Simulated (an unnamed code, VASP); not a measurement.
# ScS: VASP beside the unnamed code

Aim: how closely do two programs agree when they are given the same cell, functional and k mesh? The cell is taken from a series of VASP runs on this material, whose earlier steps may have relaxed, scaled or displaced it; both programs get it as it stands.

Main program and level: unnamed code; plane waves, with VASP 6.6.1 beside it; relaxation of cell and atoms at PBEsol.

### 1. Starting point

The structure is cubic, space group Fm-3m (No. 225). The conventional cell has a = 5.166 Å, b = 5.166 Å, c = 5.166 Å, α = 90.00°, β = 90.00°, γ = 90.00°. Nearest to Sc lie 6 S at 2.58 Å. Nearest to S lie 6 Sc at 2.58 Å. Farther neighbours and most contacts between anions are not listed.

### 2. VASP: relaxation of cell and atoms, PBEsol

The relaxed volume is the usual yardstick between codes: its relative difference is about their pressure difference at one cell divided by the bulk modulus.

Lines of VASP's logs that name or quote its potential files are left out.

The input, INCAR:

```
SYSTEM = ScS
PREC = Accurate
ENCUT = 450
EDIFF = 1E-06
NELM = 100
ISMEAR = 1
SIGMA = 0.1
LREAL = .FALSE.
ALGO = Normal
GGA = PS
NBANDS = 14
LORBIT = 11
LWAVE = .FALSE.
LCHARG = .FALSE.
KPAR = 2
IBRION = 2
NSW = 50
ISIF = 3
EDIFFG = -0.01
```

The input, POSCAR:

```
ScS
1.0
    0.0000000000      2.5830000000      2.5830000000
    2.5830000000      0.0000000000      2.5830000000
    2.5830000000      2.5830000000      0.0000000000
Sc S
1 1
Direct
    0.5000000000      0.5000000000      0.5000000000
    0.0000000000      0.0000000000      0.0000000000
```

The input, KPOINTS:

```
Automatic mesh
0
Gamma
10 10 10
0 0 0
```

PAW data sets: Sc_sv and S (PBE family, release 64).

On the command line:

```bash
$ mpirun -np 2 vasp_std
```

Numbers of over 12 decimals in the logs are rounded to 6 here.

What it wrote:

```text
[banner, memory and clock lines left out]
running    2 mpi-ranks, on    1 nodes
 distrk:  each k-point on    1 cores,    2 groups
 distr:  one band on    1 cores,    1 groups

 POSCAR found type information on POSCAR ScS
 POSCAR found :  2 types and       2 ions
|                                                                             |
|               ----> ADVICE to this user running VASP <----                  |
|                                                                             |
|     You enforced a specific xc type in the INCAR file but a different       |
|     [... a line on the potential file left out ...]
|     I HOPE YOU KNOW WHAT YOU ARE DOING!                                     |
|                                                                             |

 LDA part: xc-table for (Slater+PW92), standard interpolation
 POSCAR, INCAR and KPOINTS ok, starting setup
 FFT: planning ... GRIDC
 FFT: planning ... GRID_SOFT
 FFT: planning ... GRID
 WAVECAR not read
 entering main loop
       N       E                     dE             d eps       ncg     rms          rms(c)
DAV:   1     0.146156611394E+03    0.14616E+03   -0.76978E+03  1348   0.106E+03
DAV:   2    -0.753039062261E+01   -0.15369E+03   -0.14808E+03  1330   0.368E+02
DAV:   3    -0.161606236820E+02   -0.86302E+01   -0.83796E+01  2044   0.852E+01
DAV:   4    -0.163742300884E+02   -0.21361E+00   -0.21295E+00  1656   0.115E+01
DAV:   5    -0.163795852119E+02   -0.53551E-02   -0.53540E-02  1902   0.168E+00    0.996E+00
DAV:   6    -0.150098279792E+02    0.13698E+01   -0.37620E+00  2144   0.247E+01    0.432E+00
DAV:   7    -0.149749126630E+02    0.34915E-01   -0.15147E-01  1986   0.375E+00    0.264E+00
DAV:   8    -0.149653779238E+02    0.95347E-02   -0.33019E-02  1620   0.159E+00    0.796E-01
DAV:   9    -0.149640903118E+02    0.12876E-02   -0.33761E-03  2070   0.689E-01    0.317E-01
DAV:  10    -0.149641145866E+02   -0.24275E-04   -0.28197E-04  1916   0.183E-01    0.606E-02
DAV:  11    -0.149640986447E+02    0.15942E-04   -0.88729E-05  2058   0.135E-01    0.263E-02
DAV:  12    -0.149640975324E+02    0.11123E-05   -0.62309E-06  2008   0.312E-02    0.128E-02
DAV:  13    -0.149640972606E+02    0.27187E-06   -0.57830E-07   730   0.135E-02
   1 F= -.14964097E+02 E0= -.14964312E+02  d E =-.149641E+02
 curvature:   0.00 expect dE= 0.000E+00 dE for cont linesearch  0.000E+00
 trial: gam= 0.00000 g(F)=  0.137E-58 g(S)=  0.282E-02 ort = 0.000E+00 (trialstep = 0.100E+01)
 search vector abs. value=  0.282E-02
 bond charge predicted
       N       E                     dE             d eps       ncg     rms          rms(c)
DAV:   1    -0.149883138634E+02   -0.24216E-01   -0.67908E-01  1568   0.115E+01    0.124E+00
DAV:   2    -0.149677280960E+02    0.20586E-01   -0.47083E-02  1616   0.319E+00    0.397E-01
DAV:   3    -0.149646250786E+02    0.31030E-02   -0.87008E-03  2072   0.991E-01    0.125E-01
DAV:   4    -0.149645186570E+02    0.10642E-03   -0.27824E-04  1542   0.161E-01    0.110E-01
DAV:   5    -0.149645144587E+02    0.41983E-05   -0.30213E-05  1744   0.631E-02    0.143E-02
DAV:   6    -0.149645144733E+02   -0.14585E-07   -0.17860E-06  1386   0.108E-02
   2 F= -.14964514E+02 E0= -.14964716E+02  d E =-.417213E-03
 trial-energy change:   -0.000417  1 .order   -0.000436   -0.002815    0.001944
 step:   0.5859(harm=  0.5915)  dis= 0.00000  next Energy=   -14.964918 (dE=-0.821E-03)
 bond charge predicted
       N       E                     dE             d eps       ncg     rms          rms(c)
DAV:   1    -0.149690234906E+02   -0.45090E-02   -0.11747E-01  1574   0.481E+00    0.512E-01
DAV:   2    -0.149654825551E+02    0.35409E-02   -0.82513E-03  1610   0.134E+00    0.165E-01
DAV:   3    -0.149649547087E+02    0.52785E-03   -0.14556E-03  2072   0.397E-01    0.491E-02
DAV:   4    -0.149649311085E+02    0.23600E-04   -0.52633E-05  1620   0.708E-02    0.448E-02
DAV:   5    -0.149649247511E+02    0.63575E-05   -0.47016E-06  1660   0.243E-02    0.691E-03
DAV:   6    -0.149649243717E+02    0.37933E-06   -0.36748E-07   742   0.505E-03
   3 F= -.14964924E+02 E0= -.14965132E+02  d E =-.827111E-03
 curvature:  -0.30 expect dE=-0.267E-07 dE for cont linesearch -0.267E-07
 trial: gam= 0.00000 g(F)=  0.105E-58 g(S)=  0.902E-07 ort =-0.159E-04 (trialstep = 0.917E+00)
 search vector abs. value=  0.903E-07
 reached required accuracy - stopping structural energy minimisation
```

Parts of OUTCAR (step 2):

```text
ion  position               nearest neighbor table
   1  0.500  0.500  0.500-   2 2.58   2 2.58   2 2.58   2 2.58   2 2.58   2 2.58
   2  0.000  0.000  0.000-   1 2.58   1 2.58   1 2.58   1 2.58   1 2.58   1 2.58

  LATTYP: Found a face centered cubic cell.
 ALAT       =     5.1660000000

 Subroutine GETGRP returns: Found 48 space group operations
 (whereof 48 operations were pure point group operations)

The static configuration has the point symmetry O_h .

 Found     47 irreducible k-points:

   k-points           NKPTS =     47   k-points in BZ     NKDIM =     47   number of bands    NBANDS=     14

   dimension x,y,z NGX =    28 NGY =   28 NGZ =   28
   dimension x,y,z NGXF=    56 NGYF=   56 NGZF=   56

   ENCUT  =  450.0 eV  33.07 Ry    5.75 a.u.   6.32  6.32  6.32*2*pi/ulx,y,z

   NELECT =      17.0000    total number of electrons

 k-points in reciprocal lattice and weights: Automatic mesh
   0.00000000  0.00000000  0.00000000       0.001
   0.10000000  0.00000000  0.00000000       0.008
   0.20000000  0.00000000  0.00000000       0.008
   0.30000000  0.00000000  0.00000000       0.008
   0.40000000  0.00000000  0.00000000       0.008
   0.50000000  0.00000000  0.00000000       0.004
   0.10000000  0.10000000  0.00000000       0.006
   0.20000000  0.10000000  0.00000000       0.024
   0.30000000  0.10000000  0.00000000       0.024
[...]
-0.30000000  0.40000000  0.20000000       0.024
  -0.30000000  0.50000000  0.20000000       0.012

 average (electrostatic) potential at core
       1 -43.7405       2 -85.3255

 E-fermi :   7.7910

 k-point     1 :       0.0000    0.0000    0.0000
  band No.  band energies     occupation
    ...
      7       4.8051      2.00000
      8       4.8051      2.00000
      9       7.3977      2.00000
     10       7.3977      2.00000
     11       7.3977      2.00000
     12       7.9253     -0.06724
     13       7.9253     -0.06724
     14      10.3980      0.00000

 k-point     2 :       0.1000    0.0000    0.0000
  band No.  band energies     occupation
    ...
      7       4.4454      2.00000
      8       4.4454      2.00000
      9       7.5813      2.01154
     10       7.5813      2.01154
     11       7.6068      2.02578
     12       8.4074     -0.00000
     13       8.4074     -0.00000
     14      10.9446      0.00000

 k-point     3 :       0.2000    0.0000    0.0000
  band No.  band energies     occupation
    ...
      4     -20.9913      2.00000
      5      -7.4304      2.00000
      6       2.7542      2.00000
      7       3.7856      2.00000
      8       3.7856      2.00000
      9       7.9087     -0.07016
     10       8.0120     -0.00766
     11       8.0120     -0.00766
     12       9.5092     -0.00000
     13       9.5092     -0.00000
    ...

  Total        0.0011163      0.0011163      0.0011163     -0.0000000     -0.0000000      0.0000000
  in kB        0.0523279      0.0523279      0.0523279     -0.0000000     -0.0000000      0.0000000
  external PRESSURE =       0.0523279 kB  Pullay stress =       0.0000000 kB

  energy-cutoff  :      450.00
  volume of cell :       34.18
      direct lattice vectors                 reciprocal lattice vectors
    -0.000000000  2.575799593  2.575799593    -0.194114481  0.194114481  0.194114481
     2.575799593  0.000000000  2.575799593     0.194114481 -0.194114481  0.194114481
     2.575799593  2.575799593  0.000000000     0.194114481  0.194114481 -0.194114481

 POSITION                                       TOTAL-FORCE (eV/Angst)
 -----------------------------------------------------------------------------------
      2.57580      2.57580      2.57580        -0.000000      0.000000      0.000000
      0.00000      0.00000      0.00000         0.000000     -0.000000     -0.000000
 -----------------------------------------------------------------------------------
    total drift:                                0.000000      0.000000      0.000000

  FREE ENERGIE OF THE ION-ELECTRON SYSTEM (eV)
  ---------------------------------------------------
  free  energy   TOTEN  =       -14.9649243717 eV

  energy  without entropy=      -14.9655469339  energy(sigma->0) =      -14.96513189

 reached required accuracy - stopping structural energy minimisation

 total charge
# of ion       s       p       d       tot
------------------------------------------
    1        2.162   6.147   1.218   9.527
    2        1.307   2.473   0.000   3.779
--------------------------------------------------
tot          3.469   8.620   1.218  13.306

[... 3 further parts left out ...]
```

CONTCAR:

```
ScS
   1.00000000000000
    -0.0000000000000000    2.5757995932667095    2.5757995932667095
     2.5757995932667095    0.0000000000000000    2.5757995932667095
     2.5757995932667095    2.5757995932667095    0.0000000000000000
  Sc              S
     1     1
Direct
     0.5000000000000000    0.5000000000000000    0.5000000000000000
     0.0000000000000000    0.0000000000000000    0.0000000000000000
```

### 3. The unnamed code: relaxation of cell and atoms, PBEsol

The unnamed code runs on its default PAW (the set named soft_2) files.

The same cell, functional, mesh and smearing now go to the unnamed code, which takes its cutoff from its data sets.

The input, input.yaml:

```yaml
crystal:
  lattice:
    - [0.0, 2.583, 2.583]
    - [2.583, 0.0, 2.583]
    - [2.583, 2.583, 0.0]
  atoms:
    - { symbol: Sc, position: [0.5, 0.5, 0.5] }
    - { symbol: S, position: [0.0, 0.0, 0.0] }
hamiltonian:
  xc: pbesol
  pseudopotentials: { kind: paw }
kpoints:
  mp_grid: { grid: [10, 10, 10] }
scf:
  occupations: { method: methfessel_paxton, width: 0.1 }
relax:
  f_tol: 0.01
  max_steps: 60
  cell: { stress_tol: 0.05 }
output:
  forces: true
  stress: true
```

On the command line:

```bash
$ dft run input.yaml --threads 4 --pin off --max-ram 9216MiB --backend cpu --events-out ev --progress --plain --runs-dir out
```

What it wrote:

```text
Engine: dft, aarch64-unknown-linux-gnu
Pseudopotentials: kind: paw
Pseudopotential: Sc, paw, valence charge 11, recommended cutoff 420 eV (normal), Sc.paw
Pseudopotential: S, paw, valence charge 6, recommended cutoff 420 eV (normal), S.paw
Functional definition: PBEsol
  exchange = pbesol_x
  correlation = pbesol_c
Crystal: 2 atoms, lattice volume = 34.467 Å³
Basis set: ecut = 420 eV, 645 PW (Γ), exchange–correlation on 50×50×50 points (8 copies of the dense FFT grid, shifted against one another)
Bands: 13, of which v1, the nominal top of the filled ones, is band 9 counted from 1 (8 counted from 0)
Symmetry: 48 space group operations
Space group: Fm-3m (ITA 225), of the structure as read, at distance tolerance 3.3e-5 Å
k-points: 47 of 1000
Non-local potential: Sc, projectors of the file, l = 0: 3, l = 1: 2, l = 2: 3, l = 3: 1
Non-local potential: S, projectors of the file, l = 0: 2, l = 1: 2, l = 2: 2
PAW form: soft (Blöchl's): semilocal exchange-correlation on the pseudo side does not see the compensation charge
PAW frozen core: Sc, regenerated for the run's functional, and the local potential with it (the file was generated under x = pbe(κ = 0.804, μ = 0.219515), c = pbe(β = 0.066725))
PAW frozen core: S, regenerated for the run's functional, and the local potential with it (the file was generated under x = pbe(κ = 0.804, μ = 0.219515), c = pbe(β = 0.066725))
PAW one-centre angular grid: Sc, 590 points (default); XC on 64 Gauss nodes
PAW one-centre angular grid: S, 110 points (default); XC on 64 Gauss nodes
Initial density: superposition of atomic densities (neutral atoms: chi_scale 0, normalization atom), corrected by the library's trained network
Initial wavefunctions: pseudopotential atomic-orbital guess
Functional: x = pbesol(κ = 0.804, μ = 0.123457), c = pbesol(β = 0.046)
SCF iter   1: F=—  HF=-3000.281163 eV  |F-HF|=—  |Δ(HF+E_count)|=         —  Δρ=4.41e-3  dr2=9.13e-3  ethr=1.77e-3  ⟨swp⟩=6.2  Hψ=7231  notcnv=0
automatic band count: the SCF goes on with 17 bands, as 13 were too few: the levels above may hold too much charge
preconditioner: auto → none  [metal: Δε(μ)=0.043 eV  Ē_g=11.313 eV  σ=0.100 eV  W_gap=0.35  n_scr=8 (ndim 8)  ℏωp=19.0 eV  f_vac=0.000  D(μ)=0.73/eV (n_scr^D=0)  sad-step TF]
SCF iter   2: F=—  HF=-3000.279138 eV  |F-HF|=—  |Δ(HF+E_count)|=   2.02e-3  S|Δr|=    0.00e0  Δρ=3.13e-3  dr2=5.27e-3  ethr=5.37e-5  ⟨swp⟩=1.0  Hψ=1175  notcnv=0
SCF iter   3: F=—  HF=-3000.277660 eV  |F-HF|=—  |Δ(HF+E_count)|=   1.48e-3  S|Δr|=    0.00e0  Δρ=5.62e-4  dr2=1.01e-4  ethr=3.10e-5  ⟨swp⟩=2.0  Hψ=859  notcnv=0
SCF iter   4: F=—  HF=-3000.277636 eV  |F-HF|=—  |Δ(HF+E_count)|=   2.37e-5  S|Δr|=    0.00e0  Δρ=1.23e-4  dr2=8.69e-6  ethr=5.96e-7  ⟨swp⟩=2.3  Hψ=1014  notcnv=0
SCF iter   5: F=—  HF=-3000.277619 eV  |F-HF|=—  |Δ(HF+E_count)|=   1.73e-5  S|Δr|=    0.00e0  Δρ=1.89e-5  dr2=2.01e-7  ethr=5.11e-8  ⟨swp⟩=2.1  Hψ=813  notcnv=0
SCF iter   6: F=-3000.277619 eV  HF=-3000.277619 eV  |F-HF|=6.46e-10  |Δ(HF+E_count)|=   3.20e-8  S|Δr|=    0.00e0  Δρ=1.74e-6  dr2=1.32e-9  ethr=5.88e-10  ⟨swp⟩=4.0  Hψ=1997  notcnv=0
SCF 1 converged in 6 iterations: F = -3000.277619 eV  dr2 = 1.32e-9
  greatest PAW one-centre occupation: 0.998 electrons in one spin orbital (limit 2), on the Sc atom at site 0 (counted from 0), in its partial waves of l = 0
relax step   1: F+E_penalty+E_count = -3000.27761898 eV  Δ(F+E_penalty+E_count) = +0.000e0 eV  max|allowed force component| = 1.949e-29 eV/Å  Δτ_max = 0.0000 Å  P = -1.256 GPa  Ω = 34.467 Å³  (6 SCF iters, dr2 threshold 1.00e-7 eV, accepted)
[...]
relax step   2: F+E_penalty+E_count = -3000.27922559 eV  Δ(F+E_penalty+E_count) = -1.607e-3 eV  max|allowed force component| = 2.090e-29 eV/Å  Δτ_max = 0.0000 Å  P = +0.120 GPa  Ω = 34.030 Å³  energy of the carried Pulay correction = +3.567e-5 eV  (3 SCF iters, dr2 threshold 2.00e-7 eV, accepted)
[...]
relax step   3: F+E_penalty+E_count = -3000.27923634 eV  Δ(F+E_penalty+E_count) = -1.075e-5 eV  max|allowed force component| = 1.689e-29 eV/Å  Δτ_max = 0.0000 Å  P = -0.003 GPa  Ω = 34.068 Å³  energy of the carried Pulay correction = +3.257e-5 eV  (2 SCF iters, dr2 threshold 3.62e-8 eV, accepted)
[...]
relax step   4: F+E_penalty+E_count = -3000.27919992 eV  Δ(F+E_penalty+E_count) = +3.642e-5 eV  max|allowed force component| = 1.545e-30 eV/Å  Δτ_max = 0.0000 Å  P = -0.002 GPa  Ω = 34.068 Å³  stress off target by 2.13e-3 GPa  SCF on the basis re-selected at this cell (its energy is not comparable with the rows above)  (5 SCF iters)
basis re-selected at this cell: Δ(F+E_penalty+E_count) = +3.642e-5 eV, ΔP = +0.000 GPa vs the last step (what re-selecting the basis moved, of the pressure what is left beyond the Pulay correction that the steps carried, after the strain that the cell walked since its last selection, with what the two solves' SCF thresholds leave and, on support functions, any second-order correction that the steps lacked; it is no m [...]
SCF converged after 5 iterations
Stability not checked: this state was not tested for a lower state beside it, because cold or Methfessel-Paxton smearing, or corrected tetrahedra, fill the levels in a way that the test cannot read (fill_not_monotonic; see scf.lower_state_search)
Free energy (F): -3000.279200 eV
Harris-Foulkes:  -3000.279200 eV  (|F-HF|=0.00e0)
Internal energy: -3000.279817 eV  (E = F + TS)
E sigma→0 (E₀):  -3000.279354 eV
Entropy (-TS):   0.000617 eV (0.308 meV/atom)
Fermi energy:    12.572801 eV
--- Per-component energies (eV) ---
  E_band       = -121.596757
  E_kinetic    = 373.762075
  E_local      = -851.570146  (includes V_loc(G=0)·N_el)
  E_nonlocal   = 111.951360
  E_hartree    = 292.902897
  E_xc         = -202.642596
  E_vxc        = -220.196255  (∫ρ·V_xc dr)
  E_paw        = -1516.501534  (= ΣΔE_a)
  E_vpaw       = -121.349610  (= ΣTr[D̂ρ^β])
  E_aug_tail   = 0.000013  (compensation charges beyond the density's cutoff)
  E_ewald      = -1208.372862
  E_core_change = 0.190974  (= ΣΔE_core)
  E_smearing   = 0.000617  (= −TS)
  E_closure    = -0.000000  (closes the sum)
  Σ components = -3000.279200   (vs F -3000.279200, Δ=0.00e0)
--- Forces (eV/Å), atoms counted from 1 ---
  atom   1  Sc     0.00000000    -0.00000000     0.00000000
  atom   2  S     -0.00000000     0.00000000     0.00000000
  max |Σ_I F_I| component: 1.25e-30 eV/Å
--- Stress (GPa, compression-positive) ---
       -0.002130      -0.000000       0.000000
       -0.000000      -0.002130       0.000000
        0.000000      -0.000000      -0.002130
  P = ⅓ Tr σ = -0.0021 GPa (-0.021 kbar)
--- Relaxed structure (3 steps of the walk, 3 accepted, 1 SCFs on fresh bases) ---
  F+E_penalty+E_count = -3000.27919992 eV   max|allowed force component| = 1.545e-30 eV/Å   (the final SCF, on the basis selected at the relaxed cell)
  cell:  # Å, volume = 34.0677 Å³
    - [0, 2.572988, 2.572988]
    - [2.572988, 0, 2.572988]
    - [2.572988, 2.572988, 0]
  atoms:
    - { symbol: Sc, position: [0.5, 0.5, 0.5] }
    - { symbol: S, position: [0, 0, 0] }
```

The job ended after 1.3 s (4 threads of Arm Neoverse V2, shared host; peak memory 0.33 GiB).

### 4. Comparison

Known differences besides the potentials themselves: both relaxations stop at a tolerance, which leaves soft axes loose, and VASP keeps its plane-wave basis; the cutoff is 420 eV in the unnamed code and 450 eV in VASP; the unnamed code makes its cores anew for this functional, VASP keeps those of its PBE data sets; VASP leaves aspherical gradient terms in its spheres out (LASPH is not set), the unnamed code keeps them; the unnamed code adds a Pulay correction to the stress that steers its cell, VASP none. Total energies have different zeros and are not compared.

Compared:

```tsv
quantity	unnamed code	VASP	difference
volume (Å³)	34.07	34.18	-0.33 %
edge a after relaxation, in the typed setting (Å)	3.639	3.643	-0.11 %
```

The walks stopped with 0.00 GPa left in the unnamed code and 0.01 GPa in VASP; each walk ends within a tolerance, so the volume difference is uncertain by about these residues over the bulk modulus, most in soft cells.

### 5. What came out

| Property | Result |
| --- | --- |
| difference in volume (relaxation of cell and atoms, PBEsol) | -0.33 % |

**Reading.** The difference in volume is -0.33 % (relaxation of cell and atoms, PBEsol), within the 1.2 % picked in this series as the mark of a large difference, as far as the stopping tolerances let one tell. How closely two codes agree says nothing of how well the functional describes the real material.

[Lines on the potential files, build, host, timing and source positions are cut from VASP's logs without a mark.]

[Logs are printed without paths, hosts, clocks, repeated set-up lines and the standing remarks that a program may print on its own settings, such as how far it seeks lower states.]

[Hosts, paths, dates, database ids (printed as entryN), source tags and the programs' standing remarks are cut or masked in the printed files.]
